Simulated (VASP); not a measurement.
Crystal: SrMg.

```xyz
2
Lattice="2.0418 1.1788 5.5224 -2.0418 1.1788 5.5224 0.0000 -2.3577 5.5224" Properties=species:S:1:pos:R:3 pbc="T T T"
Sr    0.0000    0.0000    8.2836
Mg    0.0000    0.0000    0.0000
```

The cell comes from a database or a generator and needn't be the stable form of this composition.

```yaml
Program: VASP 6.6.1
Task: relaxation of cell and atoms
Functional: revPBE
Dispersion: D3
Potentials_or_basis: VASP PAW PBE potentials, release 64 (Sr_sv, Mg)
Cutoff: 600 eV
k_mesh: 8 × 8 × 8
Occupations: fermi-dirac, width 0.05 eV
Spin: no spin polarisation
```

At the start: pressure -0.1 GPa; volume 39.88 Å³/atom.

**Question.** How do energy, volume and symmetry change on relaxing?

**Answer.** Over 6 steps the energy falls by 10.4 meV/atom and the volume is 39.00 Å³/atom (-2.2 %); space group R-3m (No. 166, to 0.05 Å).

The path:
```
step  energy change (eV)  largest force (eV/Å)  pressure (GPa)  volume (Å³)
   1              0.0000                0.0000           -0.10        79.75
   2             -0.0087                0.0000           -0.12        79.45
   3             -0.0203                0.0000           -0.12        78.61
   4             -0.0205                0.0000           -0.12        78.50
   5             -0.0205                0.0000           -0.12        78.52
   6             -0.0207                0.0000           -0.02        78.00
```

Final structure:
```cif
data_structure
_symmetry_space_group_name_H-M 'P 1'
_symmetry_Int_Tables_number 1
_cell_length_a 6.1788
_cell_length_b 6.1788
_cell_length_c 6.1788
_cell_angle_alpha 37.392
_cell_angle_beta 37.392
_cell_angle_gamma 37.392
_cell_volume 78.00
loop_
_atom_site_label
_atom_site_type_symbol
_atom_site_fract_x
_atom_site_fract_y
_atom_site_fract_z
_atom_site_occupancy
Sr1 Sr 0.50000 0.50000 0.50000 1
Mg1 Mg 0.00000 0.00000 0.00000 1
```

Caveat: the PAW data sets were made with another functional, which shifts forces and pressure a little; pairwise dispersion overbinds metals, which lowers pressure and volume.

Timing: the revPBE+D3 cell relaxation behind this (2 atoms in its input) took 4 min on one MPI rank of AMD EPYC 9R45 (Zen 5). Launch command: `mpirun -np 1 vasp_std > vasp.out`. The host was shared, so the time is rough.
